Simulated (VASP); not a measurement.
# Hf8SO15 (a cell with a defect) in VASP: single point with PBE

Aim: the single point of Hf8SO15 (a cell with a defect) with PBE.

All numbers are computed with VASP 6.6.1; they aren't measurements. Logs are shortened: lines on timing, memory, paths and dates and some standing lists are left out, and cuts for length are marked.

## 1. The cell of the first run

The cell holds a defect, 24 atoms: a = 7.234 Å, b = 7.234 Å, c = 7.234 Å, α = 60.00°, β = 60.00°, γ = 60.00°.

## 2. Single point, PBE

File INCAR:

```
ALGO = Normal
EDIFF = 1E-6
ENCUT = 520
GGA = PE
ISIF = 2
ISMEAR = -1
LASPH = T
LCHARG = T
LELF = T
LREAL = Auto
LVHAR = T
LWAVE = F
NBANDS = 106
NELM = 60
PREC = Accurate
SIGMA = 0.01
```

File KPOINTS:

```
k-points
0
Gamma
  3 3 3
```

File POSCAR:

```
Hf8SO15
1.0
    0.0000000000      5.1150000000      5.1150000000
    5.1150000000      0.0000000000      5.1150000000
    5.1150000000      5.1150000000      0.0000000000
Hf S O
8 1 15
Direct
   -0.0080284762     -0.0080284762     -0.0080284762
   -0.0080284762     -0.0080284762      0.5240854286
   -0.0080284762      0.5240854286     -0.0080284762
   -0.0073774885      0.5024591628      0.5024591628
    0.5240854286     -0.0080284762     -0.0080284762
    0.5024591628     -0.0073774885      0.5024591628
    0.5024591628      0.5024591628     -0.0073774885
    0.5024591628      0.5024591628      0.5024591628
    0.1250000000      0.1250000000      0.1250000000
    0.1197853175      0.1197853175      0.6302146825
    0.1197853175      0.6302146825      0.1197853175
    0.1197853175      0.6302146825      0.6302146825
    0.6302146825      0.1197853175      0.1197853175
    0.6302146825      0.1197853175      0.6302146825
    0.6302146825      0.6302146825      0.1197853175
    0.6250000000      0.6250000000      0.6250000000
    0.3750000000      0.3750000000      0.3750000000
    0.3840949063      0.3840949063      0.8659050937
    0.3840949063      0.8659050937      0.3840949063
    0.3840949063      0.8659050937      0.8659050937
    0.8659050937      0.3840949063      0.3840949063
    0.8659050937      0.3840949063      0.8659050937
    0.8659050937      0.8659050937      0.3840949063
    0.8750000000      0.8750000000      0.8750000000
```

Potentials or basis: VASP PAW PBE potentials, release 64 (Hf_pv, S, O).

The run is started by

```sh
> cat potpaw_PBE.64/Hf_pv/POTCAR potpaw_PBE.64/S/POTCAR potpaw_PBE.64/O/POTCAR > POTCAR
> mpirun -np 1 vasp_std > vasp.out
```

OUTCAR:

```text
EDIFF = 1E-6
   ENCUT = 520
   GGA = PE
   ISIF = 2
   ISMEAR = -1
   LASPH = T
   LREAL = Auto
   NELM = 60
   PREC = Accurate

 ion  position               nearest neighbor table
   1  0.992  0.992  0.992-  24 2.07  11 2.14  13 2.14  10 2.14  22 2.32  23 2.32  20 2.32   9 2.36
                             5 3.38   2 3.38   3 3.38   6 3.62   6 3.62   7 3.62   4 3.62   7 3.62
   2  0.992  0.992  0.524-  24 2.07  14 2.14  12 2.14  10 2.14  23 2.32  19 2.32  21 2.32   9 2.36
                             5 3.38   1 3.38   3 3.38   4 3.62   6 3.62   8 3.62   8 3.62   4 3.62
   3  0.992  0.524  0.992-  24 2.07  15 2.14  12 2.14  11 2.14  22 2.32  18 2.32  21 2.32   9 2.36
                             5 3.38   1 3.38   2 3.38   4 3.62   7 3.62   8 3.62   8 3.62   4 3.62
   4  0.993  0.502  0.502-  21 2.15  22 2.15  23 2.15  16 2.17  17 2.26  11 2.26  10 2.26  12 2.26
                             8 3.55   6 3.55   7 3.55   3 3.62   2 3.62   1 3.62   1 3.62   3 3.62
   5  0.524  0.992  0.992-  24 2.07  15 2.14  14 2.14  13 2.14  20 2.32  18 2.32  19 2.32   9 2.36
                             3 3.38   1 3.38   2 3.38   6 3.62   7 3.62   8 3.62   8 3.62   6 3.62
   6  0.502  0.993  0.502-  19 2.15  20 2.15  23 2.15  16 2.17  17 2.26  13 2.26  10 2.26  14 2.26
                             8 3.55   4 3.55   7 3.55   5 3.62   2 3.62   1 3.62   1 3.62   2 3.62
   7  0.502  0.502  0.993-  18 2.15  20 2.15  22 2.15  16 2.17  17 2.26  13 2.26  11 2.26  15 2.26
                             8 3.55   4 3.55   6 3.55   5 3.62   3 3.62   1 3.62   1 3.62   3 3.62
   8  0.502  0.502  0.502-  18 2.15  19 2.15  21 2.15  16 2.17  17 2.26  15 2.26  12 2.26  14 2.26
                             7 3.55   4 3.55   6 3.55   3 3.62   5 3.62   2 3.62   5 3.62   2 3.62
   9  0.125  0.125  0.125-   2 2.36   3 2.36   5 2.36   1 2.36
  10  0.120  0.120  0.630-   1 2.14   2 2.14   4 2.26   6 2.26
  11  0.120  0.630  0.120-   1 2.14   3 2.14   4 2.26   7 2.26
  12  0.120  0.630  0.630-   2 2.14   3 2.14   8 2.26   4 2.26
  13  0.630  0.120  0.120-   1 2.14   5 2.14   6 2.26   7 2.26
  14  0.630  0.120  0.630-   2 2.14   5 2.14   8 2.26   6 2.26
[... 8 lines left out ...]
  23  0.866  0.866  0.384-   4 2.15   6 2.15   2 2.32   1 2.32
  24  0.875  0.875  0.875-   1 2.07   2 2.07   3 2.07   5 2.07

  LATTYP: Found a face centered cubic cell.
 ALAT       =    10.2300000000

  Lattice vectors:

 A1 = (   0.0000000000,   5.1150000000,   5.1150000000)
 A2 = (   5.1150000000,   0.0000000000,   5.1150000000)
 A3 = (   5.1150000000,   5.1150000000,   0.0000000000)

Analysis of symmetry for initial positions (statically):
=====================================================================
 Subroutine PRICEL returns:
 Original cell was already a primitive cell.

 Routine SETGRP: Setting up the symmetry group for a
 face centered cubic supercell.

 Subroutine GETGRP returns: Found 24 space group operations
 (whereof  6 operations were pure point group operations)
 out of a pool of 48 trial point group operations.

The static configuration has the point symmetry C_3v.
 The point group associated with its full space group is T_d .

Analysis of symmetry for dynamics (positions and initial velocities):
=====================================================================
 Subroutine PRICEL returns:
 Original cell was already a primitive cell.

 Routine SETGRP: Setting up the symmetry group for a
 face centered cubic supercell.

 Subroutine GETGRP returns: Found 24 space group operations
 (whereof  6 operations were pure point group operations)
 out of a pool of 48 trial point group operations.

The dynamic configuration has the point symmetry C_3v.
 The point group associated with its full space group is T_d .

 Subroutine INISYM returns: Found 24 space group operations
 (whereof  6 operations are pure point group operations),
 and found     1 'primitive' translations

----------------------------------------------------------------------------------------

                                     Primitive cell

  volume of cell :     267.6498

  direct lattice vectors                    reciprocal lattice vectors
     0.000000000  5.115000000  5.115000000    -0.097751711  0.097751711  0.097751711
     5.115000000  0.000000000  5.115000000     0.097751711 -0.097751711  0.097751711
     5.115000000  5.115000000  0.000000000     0.097751711  0.097751711 -0.097751711

  length of vectors
     7.233702372  7.233702372  7.233702372     0.169310929  0.169310929  0.169310929

  position of ions in fractional coordinates (direct lattice)
     0.991971524  0.991971524  0.991971524
     0.991971524  0.991971524  0.524085429
     0.991971524  0.524085429  0.991971524
     0.992622512  0.502459163  0.502459163
     0.524085429  0.991971524  0.991971524
     0.502459163  0.992622512  0.502459163
[... 16 lines left out ...]
     0.865905094  0.865905094  0.384094906
     0.875000000  0.875000000  0.875000000

  ion indices of the primitive-cell ions
   primitive index   ion index
                 1           1
                 2           2
                 3           3
                 4           4
                 5           5
                 6           6
[... 16 lines left out ...]
                23          23
                24          24

----------------------------------------------------------------------------------------

 KPOINTS: k-points

Automatic generation of k-mesh.
 Grid dimensions read from file:
 generate k-points for:    3    3    3

 Generating k-lattice:

  Cartesian coordinates                     Fractional coordinates (reciprocal lattice)
    -0.032583904  0.032583904  0.032583904     0.333333333  0.000000000  0.000000000
     0.032583904 -0.032583904  0.032583904     0.000000000  0.333333333  0.000000000
     0.032583904  0.032583904 -0.032583904     0.000000000  0.000000000  0.333333333

  Length of vectors
     0.056436976  0.056436976  0.056436976

  Shift w.r.t. Gamma in fractional coordinates (k-lattice)
     0.000000000  0.000000000  0.000000000

 Subroutine IBZKPT returns following result:
 ===========================================

 Found      4 irreducible k-points:

 Following reciprocal coordinates:
            Coordinates               Weight
  0.000000  0.000000  0.000000      1.000000
  0.333333  0.000000  0.000000      8.000000
  0.333333  0.333333  0.000000      6.000000
 -0.333333  0.333333  0.000000     12.000000
   k-points           NKPTS =      4   k-points in BZ     NKDIM =      4   number of bands    NBANDS=    106
   number of dos      NEDOS =    301   number of ions     NIONS =     24
   total plane-waves  NPLWV = 157464
   dimension x,y,z NGX =    54 NGY =   54 NGZ =   54
   dimension x,y,z NGXF=   108 NGYF=  108 NGZF=  108
   ions per type =               8   1  15
   NGX,Y,Z   is equivalent  to a cutoff of  12.41, 12.41, 12.41 a.u.
   NGXF,Y,Z  is equivalent  to a cutoff of  24.82, 24.82, 24.82 a.u.
 SYSTEM =  unknown system
   PREC   = accura    normal or accurate (medium, high low for compatibility)
   ISTART =      0    job   : 0-new  1-cont  2-samecut
   ICHARG =      2    charge: 1-file 2-atom 10-const
   ISPIN  =      1    spin polarized calculation?
   LNONCOLLINEAR =      F non collinear calculations
   LSORBIT =      F    spin-orbit coupling
   LASPH  =      T    aspherical Exc in radial PAW
   ENCUT  =  520.0 eV  38.22 Ry    6.18 a.u.  13.45 13.45 13.45*2*pi/ulx,y,z
   NELM   =     60;   NELMIN=  2; NELMDL= -5     # of ELM steps
   EDIFF  = 0.1E-05   stopping-criterion for ELM
   LREAL  =      T    real-space projection
   EDIFFG = 0.1E-04   stopping-criterion for IOM
   NSW    =      0    number of steps for IOM
   IBRION =     -1    ionic relax: 0-MD 1-quasi-New 2-CG
   NFREE  =      0    steps in history (QN), initial steepest desc. (CG)
   ISIF   =      2    stress and relaxation
   ISYM   =      2    0-nonsym 1-usesym 2-fastsym
   POTIM  = 0.5000    time-step for ionic-motion
   TEBEG  =    0.0;   TEEND  =   0.0 temperature during run
   PSTRESS=    0.0 pullay stress
   NELECT =     176.0000    total number of electrons
   NUPDOWN=      -1.0000    fix difference up-down
   EMIN   =  10.00;   EMAX   =-10.00  energy-range for DOS
   EFERMI =   0.00;   METHOD = LEGACY
   ISMEAR =    -1;   SIGMA  =   0.01  broadening in eV -4-tet -1-fermi 0-gaus
   EFERMI_NEDOS =   21; number of points for ismear=-14 and -15
   IALGO  =     38    algorithm
   IMIX   =      4    mixing-type and parameters
     AMIX     =   0.40;   BMIX     =  1.00
     AMIX_MAG =   1.60;   BMIX_MAG =  1.00
  volume/ion in A,a.u.               =      11.15        75.26
  Fermi-wavevector in a.u.,A,eV,Ry     =   1.423607  2.690227 27.574337  2.026657
  Thomas-Fermi vector in A             =   2.544186
   LORBIT       =      0    0 simple, 1 ext, 2 COOP (PROOUT), +10 PAW based schemes
   GGA     = PE    functional components
   LHFCALC =     F    Hartree Fock is set to
   AEXX    =    0.0000 exact exchange contribution
   IVDW    =     0    specifies the selected vdW correction
   LEPSILON=     F    determine dielectric tensor
   LRPA    =     F    only Hartree local field effects (RPA)
 non-spin polarized calculation
  energy-cutoff  :      520.00
  volume of cell :      267.65
 maximum number of plane-waves:      7239
 NGX is ok and might be reduce to    54
   NGX = 27   NGY = 27   NGZ = 27

 number of electron     176.0000011 magnetization

 Free energy of the ion-electron system (eV)
  ---------------------------------------------------
  ext. energy  EPLUGINS =         0.00000000
  ---------------------------------------------------
  free energy    TOTEN  =      -234.65816362 eV

  energy without entropy =     -234.65816362  energy(sigma->0) =     -234.65816362

 E-fermi :   5.1173     XC(G=0): -11.8019

 val. band max:        4.8082290893   @ k =   0.0000   0.0000   0.0000
 cond. band min:       7.9231387449   @ k =   0.0000   0.0000   0.0000
 fundamental gap:      3.1149096556
 Fermi energy:         5.1173488179

 k-point     1 :       0.0000    0.0000    0.0000
  band No.  band energies     occupation
      1     -25.9294      2.00000
      2     -25.6305      2.00000
      3     -25.6305      2.00000
      4     -25.6305      2.00000
      5     -25.6240      2.00000
      6     -25.6240      2.00000
[... 401 lines left out ...]
     99       9.3157      0.00000
    100       9.4267      0.00000
 [bands above 100 left out]

------------------------ aborting loop because EDIFF is reached ----------------------------------------

  FORCE on cell =-STRESS in cart. coord.  units (eV):
  Direction    XX          YY          ZZ          XY          YZ          ZX
  --------------------------------------------------------------------------------------
  -------------------------------------------------------------------------------------
  Total       13.4997849     13.4997849     13.4997849     -0.0000000      0.0000000     -0.0000000
  in kB       80.8110078     80.8110078     80.8110078     -0.0000000      0.0000000     -0.0000000
  external PRESSURE =      80.8110078 kB  Pullay stress =       0.0000000 kB

 VOLUME and BASIS-vectors are now :
 -----------------------------------------------------------------------------
  energy-cutoff  :      520.00
  volume of cell :      267.65
      direct lattice vectors                 reciprocal lattice vectors
     0.000000000  5.115000000  5.115000000    -0.097751711  0.097751711  0.097751711
     5.115000000  0.000000000  5.115000000     0.097751711 -0.097751711  0.097751711
     5.115000000  5.115000000  0.000000000     0.097751711  0.097751711 -0.097751711

 POSITION                                       TOTAL-FORCE (eV/Angst)
 -----------------------------------------------------------------------------------
     10.14787     10.14787     10.14787        -0.071188     -0.071188     -0.071188
      7.75463      7.75463     10.14787         0.071188      0.071188     -0.071188
      7.75463     10.14787      7.75463         0.071188     -0.071188      0.071188
      5.14016      7.64734      7.64734         0.039966     -0.039966     -0.039966
     10.14787      7.75463      7.75463        -0.071188      0.071188      0.071188
      7.64734      5.14016      7.64734        -0.039966      0.039966     -0.039966
[... 16 lines left out ...]
      6.39375      6.39375      8.85821        -0.000000      0.000000     -0.029983
      8.95125      8.95125      8.95125        -0.000000      0.000000     -0.000000
 -----------------------------------------------------------------------------------
    total drift:                               -0.000001     -0.000001     -0.000001

  FREE ENERGIE OF THE ION-ELECTRON SYSTEM (eV)
  ---------------------------------------------------
  free  energy   TOTEN  =      -234.6581636155 eV

  energy  without entropy=     -234.6581636155  energy(sigma->0) =     -234.65816362
```

It took 3.3 min on 1 thread of Intel Xeon Platinum 8488C (Sapphire Rapids), shared host; peak memory 0.43 GiB.

What came out:

| Quantity | Value |
| --- | --- |
| Free energy | -234.6582 eV |
| Pressure | 8.1 GPa |
| Largest force | 0.123 eV/Å |
| Band gap on the k mesh | 3.11 eV |

Forces in eV/Å, atoms in the order of the input:
```
Hf  -0.071 -0.071 -0.071
Hf   0.071  0.071 -0.071
Hf   0.071 -0.071  0.071
Hf   0.040 -0.040 -0.040
Hf  -0.071  0.071  0.071
Hf  -0.040  0.040 -0.040
Hf  -0.040 -0.040  0.040
Hf   0.040  0.040  0.040
S    0.000  0.000  0.000
O    0.000  0.000 -0.040
O    0.000 -0.040  0.000
O    0.040  0.000  0.000
O   -0.040  0.000  0.000
O    0.000  0.040  0.000
O    0.000  0.000  0.040
O    0.000  0.000  0.000
O    0.000  0.000  0.000
O    0.000  0.000  0.030
O    0.000  0.030  0.000
O   -0.030  0.000  0.000
O    0.030  0.000  0.000
O    0.000 -0.030  0.000
O    0.000  0.000 -0.030
O    0.000  0.000  0.000
```

Caveat: spin-orbit coupling is left out, which moves the levels of the heavy elements.
